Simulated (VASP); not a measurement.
# CuBiSeO: the band gap up a ladder of functionals, part 3 of 5

How does the gap of CuBiSeO depend on the functional? The start is a computed cell from the Materials Project.

VASP 6.6.1, plane waves and PAW; the level of theory is named at each step.

Still holding for the runs below: Spin-orbit coupling is off here; with elements this heavy it splits and shifts levels by tenths of an eV or more.

So far, least gap on mesh and path (eV): step 2 (bands, level LDA, k 4×4×2) 0.113; step 3 (bands, level r2SCAN, k 4×4×2) 0.517; step 4 (bands, level TB-mBJ, k 4×4×2) 0.731.

### Step 5. Bands with AM05, k 4×4×2

This step: AM05; plane waves and PAW (Cu, Bi_d, Se, O) (VASP 6.6.1).

AM05 is built from the electron gas and the surface model, and does well on lattice constants.

The input, INCAR:

```
SYSTEM = CuBiSeO
PREC = Accurate
ENCUT = 520
EDIFF = 1E-06
NELM = 100
ISMEAR = 0
SIGMA = 0.02
LREAL = .FALSE.
ALGO = Normal
GGA = AM
NBANDS = 59
LASPH = .TRUE.
LORBIT = 11
LWAVE = .FALSE.
LCHARG = .FALSE.
KPAR = 4
NCORE = 2
```

The input, POSCAR:

```
CuBiSeO
1.0
    3.9497130000      0.0000000000      0.0000000000
    0.0000000000      3.9497130000      0.0000000000
    0.0000000000      0.0000000000      9.0675050000
Cu Bi Se O
2 2 2 2
Direct
    0.0000000000      0.0000000000      0.5000000000
    0.5000000000      0.5000000000      0.5000000000
    0.0000000000      0.5000000000      0.8601790000
    0.5000000000      0.0000000000      0.1398210000
    0.5000000000      0.0000000000      0.6728240000
    0.0000000000      0.5000000000      0.3271760000
    0.5000000000      0.5000000000      0.0000000000
    0.0000000000      0.0000000000      0.0000000000
```

The input, KPOINTS:

```
Automatic mesh
0
Gamma
4 4 2
0 0 0
```

The input, KPOINTS_OPT:

```
Line mode
12
Line-mode
Reciprocal
  0.00000000   0.00000000   0.00000000 GAMMA
  0.00000000   0.50000000   0.00000000 X

  0.00000000   0.50000000   0.00000000 X
  0.50000000   0.50000000   0.00000000 M

  0.50000000   0.50000000   0.00000000 M
  0.00000000   0.00000000   0.00000000 GAMMA

  0.00000000   0.00000000   0.00000000 GAMMA
  0.00000000   0.00000000   0.50000000 Z

  0.00000000   0.00000000   0.50000000 Z
  0.00000000   0.50000000   0.50000000 R

  0.00000000   0.50000000   0.50000000 R
  0.50000000   0.50000000   0.50000000 A

  0.50000000   0.50000000   0.50000000 A
  0.00000000   0.00000000   0.50000000 Z

  0.00000000   0.50000000   0.00000000 X
  0.00000000   0.50000000   0.50000000 R

  0.50000000   0.50000000   0.00000000 M
  0.50000000   0.50000000   0.50000000 A
```

The projector-augmented-wave data sets are Cu, Bi_d, Se and O (PBE family, release 64).

Started as:

```
$ mpirun -np 8 vasp_std
```

Numbers of over 12 decimals in the logs are rounded to 6 here.

The program printed:

```text
[banner, memory and clock lines left out]
running    8 mpi-ranks, on    1 nodes
[...]
[... a notice as in an earlier step ...]

 LDA part: xc-table for (Slater+PW92), standard interpolation
 POSCAR, INCAR and KPOINTS ok, starting setup
[...]
entering main loop
       N       E                     dE             d eps       ncg     rms          rms(c)
DAV:   1     0.881157455558E+03    0.88116E+03   -0.33376E+04  1448   0.164E+03
DAV:   2     0.118350730247E+03   -0.76281E+03   -0.70878E+03  1424   0.460E+02
DAV:   3    -0.326629994319E+02   -0.15101E+03   -0.14196E+03  1587   0.195E+02
DAV:   4    -0.432952931617E+02   -0.10632E+02   -0.10443E+02  1802   0.556E+01
[...]
DAV:  13    -0.387126382826E+02    0.10322E-03   -0.50657E-04  2112   0.300E-01    0.104E-02
DAV:  14    -0.387126433510E+02   -0.50684E-05   -0.49584E-05  1968   0.376E-02    0.705E-03
DAV:  15    -0.387126433312E+02    0.19872E-07   -0.38212E-06  1664   0.135E-02
   1 F= -.38712643E+02 E0= -.38712643E+02  d E =-.874660E-11
 Start KPOINTS_OPT (optional k-point list driver)
k-point batch [1-12\108]
       N       E                     dE             ncg
DAV:   1     0.768720466188E+04   -0.39071E+04     1440
DAV:   2    -0.122049017815E+04   -0.89077E+04     1416
DAV:   3    -0.300773050560E+04   -0.17872E+04     1549
DAV:   4    -0.313919367316E+04   -0.13146E+03     1877
[...]
DAV:   8    -0.314411137817E+04   -0.21892E-03     2328
DAV:   9    -0.314411138365E+04   -0.54796E-05     1728
DAV:  10    -0.314411138395E+04   -0.29783E-06     1088
[...]
k-point batch [97-108\108]
       N       E                     dE             ncg
DAV:   1     0.745780444763E+04   -0.25404E+05     1441
DAV:   2    -0.147273851441E+04   -0.89305E+04     1440
DAV:   3    -0.320626102425E+04   -0.17335E+04     1649
DAV:   4    -0.331307025973E+04   -0.10681E+03     1824
[...]
DAV:   8    -0.331746139608E+04   -0.18447E-03     2288
DAV:   9    -0.331746140158E+04   -0.54985E-05     1792
DAV:  10    -0.331746140187E+04   -0.29027E-06     1152
```

Elapsed: 49 s, on 8 MPI ranks of Intel Xeon 6975P-C (Granite Rapids), shared host; peak memory 1.9 GiB; 5.6 min of CPU time.

From OUTCAR (step 5):

```text
  Total       -3.4166312     -3.4166312     -3.2632927      0.0000000      0.0000000      0.0000000
  in kB      -38.6981139    -38.6981139    -36.9613413      0.0000000      0.0000000      0.0000000
  external PRESSURE =     -38.1191897 kB  Pullay stress =       0.0000000 kB

 POSITION                                       TOTAL-FORCE (eV/Angst)
 -----------------------------------------------------------------------------------
      0.00000      0.00000      4.53375        -0.000000      0.000000      0.000000
      1.97486      1.97486      4.53375        -0.000000     -0.000000      0.000000
      0.00000      1.97486      7.79968         0.000000     -0.000000      0.040032
      1.97486      0.00000      1.26783        -0.000000     -0.000000     -0.040032
      1.97486      0.00000      6.10083         0.000000      0.000000     -0.118109
      0.00000      1.97486      2.96667        -0.000000     -0.000000      0.118109
      1.97486      1.97486      0.00000        -0.000000      0.000000      0.000000
      0.00000      0.00000      0.00000        -0.000000     -0.000000      0.000000
 -----------------------------------------------------------------------------------
    total drift:                                0.000000      0.000000      0.000000

  FREE ENERGIE OF THE ION-ELECTRON SYSTEM (eV)
  ---------------------------------------------------
  free  energy   TOTEN  =       -38.7126433312 eV

  energy  without entropy=      -38.7126433312  energy(sigma->0) =      -38.71264333

[... 2 parts as in an earlier step ...]

[... 1 further part left out ...]
[key lines of the parts left out:]
E-fermi :   6.8199
```

At this level the cell is under a tension of 3.8 GPa, so at these settings it is away from equilibrium.

Electronic bands along the path, in eV, zero at the valence-band top; v1 is the highest filled band, c1 the lowest empty one:

```tsv
point	v4	v3	v2	v1	c1	c2	c3	c4
Γ	-1.17	-0.80	-0.36	-0.36	0.25	0.89	3.11	3.11
0.55 of the way	-0.76	-0.63	-0.41	-0.16	1.32	1.94	2.22	2.66
X	-0.65	-0.65	-0.23	-0.23	1.78	1.78	2.95	2.95
0.55 of the way	-1.36	-1.36	-1.02	-1.02	1.75	1.75	2.48	2.48
M	-1.72	-1.72	-1.19	-1.19	0.62	0.62	2.52	2.52
0.55 of the way	-1.05	-0.98	-0.65	-0.25	1.20	2.26	2.52	2.61
Γ	-1.17	-0.80	-0.36	-0.36	0.25	0.89	3.11	3.11
0.45 of the way	-1.17	-0.81	-0.23	-0.23	0.29	0.61	2.74	2.74
Z	-1.17	-0.75	-0.04	-0.04	0.18	0.37	2.38	2.38
0.45 of the way	-0.95	-0.81	-0.57	0.00	1.46	1.66	2.51	2.70
R	-0.58	-0.58	-0.25	-0.25	1.63	1.63	3.02	3.02
0.45 of the way	-1.22	-1.22	-0.69	-0.69	1.29	1.29	3.20	3.20
A	-1.72	-1.72	-1.00	-1.00	1.55	1.55	2.46	2.46
0.45 of the way	-1.30	-1.01	-0.96	-0.39	0.97	2.41	2.49	2.95
Z	-1.17	-0.75	-0.04	-0.04	0.18	0.37	2.38	2.38
jump to X	-0.65	-0.65	-0.23	-0.23	1.78	1.78	2.95	2.95
0.45 of the way	-0.62	-0.62	-0.24	-0.24	1.71	1.71	2.98	2.98
R	-0.58	-0.58	-0.25	-0.25	1.63	1.63	3.02	3.02
jump to M	-1.72	-1.72	-1.19	-1.19	0.62	0.62	2.52	2.52
0.55 of the way	-1.72	-1.72	-1.06	-1.06	1.03	1.03	2.72	2.72
A	-1.72	-1.72	-1.00	-1.00	1.55	1.55	2.46	2.46
```

Of the projections kept (Cu, Bi, Se, O), the largest for each band there; the rest of the weight can lie on other orbitals:

```tsv
point	v4	v3	v2	v1	c1	c2	c3	c4
Γ	Cu 1.00	Cu 0.56	Cu 0.57	Cu 0.57	Bi 0.68	Bi 0.61	Bi 0.61	Bi 0.61
X	Cu 0.69	Cu 0.69	Cu 0.60	Cu 0.60	Bi 0.35	Bi 0.35	Bi 0.74	Bi 0.74
M	Cu 1.00	Cu 1.00	Cu 0.92	Cu 0.92	Bi 0.44	Bi 0.44	Bi 0.42	Bi 0.42
Γ	Cu 1.00	Cu 0.56	Cu 0.57	Cu 0.57	Bi 0.68	Bi 0.61	Bi 0.61	Bi 0.61
Z	Cu 1.00	Se 0.53	Cu 0.55	Cu 0.55	Bi 0.69	Bi 0.56	Bi 0.71	Bi 0.71
R	Cu 0.67	Cu 0.67	Cu 0.60	Cu 0.60	Bi 0.39	Bi 0.39	Bi 0.74	Bi 0.74
```

The gap is 0.18 eV, indirect. Against LDA that is +0.07 eV; the cost is about the same.

### Step 6. Bands with BLYP, k 4×4×2

This step: BLYP; plane waves and PAW (Cu, Bi_d, Se, O) (VASP 6.6.1).

BLYP comes from molecular chemistry and underbinds dense solids.

Edit INCAR of step 5 so:

```diff
@@ -9,3 +9,7 @@
 ALGO = Normal
-GGA = AM
+GGA = B5
+ALDAX = 1
+AGGAX = 1
+AGGAC = 1
+ALDAC = 0
 NBANDS = 59
```

POSCAR is that of step 5.

KPOINTS is that of step 5.

KPOINTS_OPT is that of step 5.

Started as:

```
$ mpirun -np 8 vasp_std
```

The program printed:

```text
[banner, memory and clock lines left out]
running    8 mpi-ranks, on    1 nodes
[...]
[... a notice as in an earlier step ...]

 LDA part: xc-table for (Slater(with rela. corr.)+VWN5), standard interpolation
 POSCAR, INCAR and KPOINTS ok, starting setup
[...]
entering main loop
       N       E                     dE             d eps       ncg     rms          rms(c)
DAV:   1     0.898508332639E+03    0.89851E+03   -0.33440E+04  1448   0.165E+03
DAV:   2     0.127040156559E+03   -0.77147E+03   -0.71608E+03  1424   0.461E+02
DAV:   3    -0.277992837969E+02   -0.15484E+03   -0.14565E+03  1584   0.198E+02
DAV:   4    -0.387051954233E+02   -0.10906E+02   -0.10726E+02  1826   0.565E+01
[...]
DAV:  14    -0.327930299656E+02   -0.17382E-05   -0.81776E-05  2096   0.850E-02    0.870E-03
DAV:  15    -0.327930310442E+02   -0.10787E-05   -0.14739E-05  1936   0.261E-02    0.401E-03
DAV:  16    -0.327930310250E+02    0.19191E-07   -0.10654E-06  1064   0.998E-03
   1 F= -.32793031E+02 E0= -.32793031E+02  d E =-.976145E-19
 Start KPOINTS_OPT (optional k-point list driver)
k-point batch [1-12\108]
       N       E                     dE             ncg
DAV:   1     0.826092466598E+04   -0.33334E+04     1456
DAV:   2    -0.715257082467E+03   -0.89762E+04     1416
DAV:   3    -0.252506146380E+04   -0.18098E+04     1535
DAV:   4    -0.265511305542E+04   -0.13005E+03     1856
[...]
DAV:   8    -0.266028065232E+04   -0.33531E-03     2394
DAV:   9    -0.266028065978E+04   -0.74607E-05     1784
DAV:  10    -0.266028066016E+04   -0.37782E-06     1096
[...]
k-point batch [97-108\108]
       N       E                     dE             ncg
DAV:   1     0.803061560553E+04   -0.24831E+05     1446
DAV:   2    -0.962238481873E+03   -0.89929E+04     1440
DAV:   3    -0.271712306865E+04   -0.17549E+04     1670
DAV:   4    -0.282377304561E+04   -0.10665E+03     1840
[...]
DAV:   8    -0.282787212840E+04   -0.17860E-03     2304
DAV:   9    -0.282787213626E+04   -0.78571E-05     1936
DAV:  10    -0.282787213667E+04   -0.40890E-06     1160
```

The job ended after 54 s (8 MPI ranks; peak memory 1.9 GiB; 6.3 min of CPU time).

OUTCAR, selected parts (step 6):

```text
  Total        5.5944627      5.5944627      5.6284795      0.0000000      0.0000000      0.0000000
  in kB       63.3650944     63.3650944     63.7503814      0.0000000      0.0000000      0.0000000
  external PRESSURE =      63.4935234 kB  Pullay stress =       0.0000000 kB

 POSITION                                       TOTAL-FORCE (eV/Angst)
 -----------------------------------------------------------------------------------
      0.00000      0.00000      4.53375        -0.000000     -0.000000      0.000000
      1.97486      1.97486      4.53375         0.000000      0.000000      0.000000
      0.00000      1.97486      7.79968         0.000000     -0.000000     -0.296688
      1.97486      0.00000      1.26783        -0.000000     -0.000000      0.296688
      1.97486      0.00000      6.10083         0.000000     -0.000000      0.272451
      0.00000      1.97486      2.96667         0.000000     -0.000000     -0.272451
      1.97486      1.97486      0.00000         0.000000      0.000000      0.000000
      0.00000      0.00000      0.00000         0.000000     -0.000000      0.000000
 -----------------------------------------------------------------------------------
    total drift:                                0.000000      0.000000      0.000000

  FREE ENERGIE OF THE ION-ELECTRON SYSTEM (eV)
  ---------------------------------------------------
  free  energy   TOTEN  =       -32.7930310250 eV

  energy  without entropy=      -32.7930310250  energy(sigma->0) =      -32.79303103

[... 2 parts as in an earlier step ...]

[... 1 further part left out ...]
[key lines of the parts left out:]
E-fermi :   7.3772
```

At this level the cell is under a pressure of 6.3 GPa, so at these settings it is away from equilibrium.

The electronic bands at the labelled points (eV, zero at the valence-band top; v1 is the highest filled band, c1 the lowest empty one):

```tsv
point	v4	v3	v2	v1	c1	c2	c3	c4
Γ	-1.17	-0.75	-0.35	-0.35	0.35	1.01	3.11	3.11
0.55 of the way	-0.75	-0.61	-0.38	-0.16	1.40	2.00	2.25	2.80
X	-0.63	-0.63	-0.22	-0.22	1.87	1.87	2.95	2.95
0.55 of the way	-1.34	-1.34	-0.99	-0.99	1.79	1.79	2.59	2.59
M	-1.71	-1.71	-1.18	-1.18	0.69	0.69	2.67	2.67
0.55 of the way	-1.04	-0.96	-0.63	-0.22	1.25	2.32	2.59	2.63
Γ	-1.17	-0.75	-0.35	-0.35	0.35	1.01	3.11	3.11
0.45 of the way	-1.17	-0.74	-0.22	-0.22	0.38	0.73	2.77	2.77
Z	-1.17	-0.67	-0.04	-0.04	0.32	0.46	2.43	2.43
0.45 of the way	-0.94	-0.77	-0.53	0.00	1.58	1.72	2.56	2.72
R	-0.57	-0.57	-0.24	-0.24	1.73	1.73	3.01	3.01
0.45 of the way	-1.19	-1.19	-0.67	-0.67	1.38	1.38	3.23	3.23
A	-1.71	-1.71	-1.00	-1.00	1.62	1.62	2.49	2.49
0.45 of the way	-1.27	-1.00	-0.93	-0.37	1.06	2.47	2.52	2.98
Z	-1.17	-0.67	-0.04	-0.04	0.32	0.46	2.43	2.43
jump to X	-0.63	-0.63	-0.22	-0.22	1.87	1.87	2.95	2.95
0.45 of the way	-0.61	-0.61	-0.23	-0.23	1.81	1.81	2.97	2.97
R	-0.57	-0.57	-0.24	-0.24	1.73	1.73	3.01	3.01
jump to M	-1.71	-1.71	-1.18	-1.18	0.69	0.69	2.67	2.67
0.55 of the way	-1.71	-1.71	-1.06	-1.06	1.09	1.09	2.85	2.85
A	-1.71	-1.71	-1.00	-1.00	1.62	1.62	2.49	2.49
```

Of the projections kept (Cu, Bi, Se, O), the largest for each band there; the rest of the weight can lie on other orbitals:

```tsv
point	v4	v3	v2	v1	c1	c2	c3	c4
Γ	Cu 1.00	Cu 0.56	Cu 0.56	Cu 0.56	Bi 0.70	Bi 0.64	Bi 0.62	Bi 0.62
X	Cu 0.68	Cu 0.68	Cu 0.59	Cu 0.59	Bi 0.37	Bi 0.37	Bi 0.75	Bi 0.75
M	Cu 1.00	Cu 1.00	Cu 0.92	Cu 0.92	Bi 0.46	Bi 0.46	Bi 0.45	Bi 0.45
Γ	Cu 1.00	Cu 0.56	Cu 0.56	Cu 0.56	Bi 0.70	Bi 0.64	Bi 0.62	Bi 0.62
Z	Cu 1.00	Se 0.52	Cu 0.55	Cu 0.55	Bi 0.70	Bi 0.61	Bi 0.72	Bi 0.72
R	Cu 0.67	Cu 0.67	Cu 0.59	Cu 0.59	Bi 0.41	Bi 0.41	Bi 0.75	Bi 0.75
```

The gap is 0.32 eV, indirect. Against LDA that is +0.20 eV; the cost is about the same.

### Step 7. Starting orbitals for the hybrid

This step: LDA; plane waves and PAW (Cu, Bi_d, Se, O) (VASP 6.6.1).

A hybrid converges badly from random orbitals, so a cheap semilocal run writes a WAVECAR on the same mesh first.

The input, INCAR:

```
SYSTEM = CuBiSeO
PREC = Accurate
ENCUT = 520
EDIFF = 1E-05
NELM = 100
ISMEAR = 0
SIGMA = 0.02
LREAL = .FALSE.
ALGO = Normal
GGA = CA
NBANDS = 47
LASPH = .TRUE.
LORBIT = 11
LWAVE = .TRUE.
LCHARG = .FALSE.
KPAR = 4
NCORE = 2
```

POSCAR is that of step 6.

KPOINTS is that of step 6.

Started as:

```
$ mpirun -np 8 vasp_std
```

The program printed:

```text
[banner, memory and clock lines left out]
running    8 mpi-ranks, on    1 nodes
 distrk:  each k-point on    2 cores,    4 groups
 distr:  one band on    2 cores,    1 groups

 POSCAR found type information on POSCAR CuBiSeO
 POSCAR found :  4 types and       8 ions
 [... a notice as in an earlier step ...]

 LDA part: xc-table for (Slater(with rela. corr.)+CA(PZ))
 , standard interpolation
 POSCAR, INCAR and KPOINTS ok, starting setup
 FFT: planning ... GRIDC
 FFT: planning ... GRID_SOFT
 FFT: planning ... GRID
 WAVECAR not read
 entering main loop
       N       E                     dE             d eps       ncg     rms          rms(c)
DAV:   1     0.889307994135E+03    0.88931E+03   -0.35237E+04  1128   0.206E+03
DAV:   2     0.112689418127E+03   -0.77662E+03   -0.74812E+03  1156   0.545E+02
DAV:   3    -0.369531126282E+02   -0.14964E+03   -0.14428E+03  1493   0.237E+02
DAV:   4    -0.488800730314E+02   -0.11927E+02   -0.11707E+02  1600   0.681E+01
DAV:   5    -0.492581216773E+02   -0.37805E+00   -0.37705E+00  1694   0.137E+01    0.159E+01
DAV:   6    -0.465417170390E+02    0.27164E+01   -0.51764E+01  1658   0.103E+02    0.110E+01
DAV:   7    -0.437403656722E+02    0.28014E+01   -0.13827E+01  1497   0.721E+01    0.390E+00
DAV:   8    -0.437966190911E+02   -0.56253E-01   -0.28694E+00  1728   0.118E+01    0.176E+00
DAV:   9    -0.437613681614E+02    0.35251E-01   -0.15951E-01  1637   0.360E+00    0.293E-01
DAV:  10    -0.437615698351E+02   -0.20167E-03   -0.32214E-02  1570   0.228E+00    0.268E-01
DAV:  11    -0.437607244190E+02    0.84542E-03   -0.85526E-03  1833   0.155E+00    0.710E-02
DAV:  12    -0.437607893663E+02   -0.64947E-04   -0.10177E-03  1524   0.505E-01    0.483E-02
DAV:  13    -0.437607574016E+02    0.31965E-04   -0.43751E-04  1457   0.341E-01    0.184E-02
DAV:  14    -0.437607539776E+02    0.34239E-05   -0.79002E-05  1324   0.126E-01
   1 F= -.43760754E+02 E0= -.43760754E+02  d E =-.407307E-06
 writing wavefunctions
```

Elapsed: 7.2 s, on 8 MPI ranks; peak memory 1.4 GiB; 46 s of CPU time.

From OUTCAR (step 7):

```text
   k-points           NKPTS =     12   k-points in BZ     NKDIM =     12   number of bands    NBANDS=     47

   NELECT =      76.0000    total number of electrons

 E-fermi :   6.5434

 k-point     1 :       0.0000    0.0000    0.0000
  band No.  band energies     occupation
    ...
     34       5.1069      2.00000
     35       5.2666      2.00000
     36       5.6739      2.00000
     37       6.1025      2.00000
     38       6.1025      2.00000
     39       6.6943      0.00000
     40       7.3339      0.00000
     41       9.5395      0.00000
     42       9.5395      0.00000
     43       9.9387      0.00000
    ...

  Total       -6.0226577     -6.0226577     -5.5808324      0.0000000      0.0000000      0.0000000
  in kB      -68.2149994    -68.2149994    -63.2107121      0.0000000      0.0000000      0.0000000
  external PRESSURE =     -66.5469037 kB  Pullay stress =       0.0000000 kB

 POSITION                                       TOTAL-FORCE (eV/Angst)
 -----------------------------------------------------------------------------------
      0.00000      0.00000      4.53375         0.000000      0.000000      0.000000
      1.97486      1.97486      4.53375        -0.000000      0.000000      0.000000
      0.00000      1.97486      7.79968         0.000000      0.000000      0.218455
      1.97486      0.00000      1.26783         0.000000      0.000000     -0.218455
      1.97486      0.00000      6.10083         0.000000     -0.000000     -0.254048
      0.00000      1.97486      2.96667         0.000000      0.000000      0.254048
      1.97486      1.97486      0.00000         0.000000     -0.000000      0.000000
      0.00000      0.00000      0.00000         0.000000      0.000000      0.000000
 -----------------------------------------------------------------------------------
    total drift:                                0.000000      0.000000      0.000000

  FREE ENERGIE OF THE ION-ELECTRON SYSTEM (eV)
  ---------------------------------------------------
  free  energy   TOTEN  =       -43.7607539776 eV

  energy  without entropy=      -43.7607535703  energy(sigma->0) =      -43.76075377

[... 8 parts as in an earlier step ...]

[... 8 further parts left out ...]
```

The gap is read on the k-mesh alone, so it is an upper bound where the band edges lie off the mesh. At this level the cell is under a tension of 6.7 GPa, so at these settings it is away from equilibrium.

A gap read on the k-mesh alone can miss the band edges.

This step gave:

```yaml
scf_cycles: 14
bands: 47
free_energy_toten: -43.76 eV
fermi_energy: 6.543 eV
pressure: -6.655 GPa
valence_top_at_k: 0.25, 0, 0.5
gap_on_the_k_mesh: 0.1141 eV
least_direct_gap_on_the_k_mesh: 0.1558 eV
```

Force by atom:

```tsv
atom	x (eV/Å)	y (eV/Å)	z (eV/Å)	size
Cu1	0.000	0.000	0.000	0.000
Cu2	0.000	0.000	0.000	0.000
Bi3	0.000	0.000	0.218	0.218
Bi4	0.000	0.000	-0.218	0.218
Se5	0.000	0.000	-0.254	0.254
Se6	0.000	0.000	0.254	0.254
O7	0.000	0.000	0.000	0.000
O8	0.000	0.000	0.000	0.000
```

(Part 3 of 5 ends here.)

[Lines on the potential files, build, host, timing and source positions are cut from VASP's logs without a mark.]

[Logs are printed without paths, hosts, clocks, repeated set-up lines and the standing remarks that a program may print on its own settings, such as how far it seeks lower states.]

[Hosts, paths, dates, database ids (printed as entryN), source tags and the programs' standing remarks are cut or masked in the printed files.]

[A measured line is paired with the nearest computed mode of its activity, which favours agreement.]

[In band tables of VASP the shares of atoms and orbitals are scaled to a sum of 1 inside the atoms' spheres.]
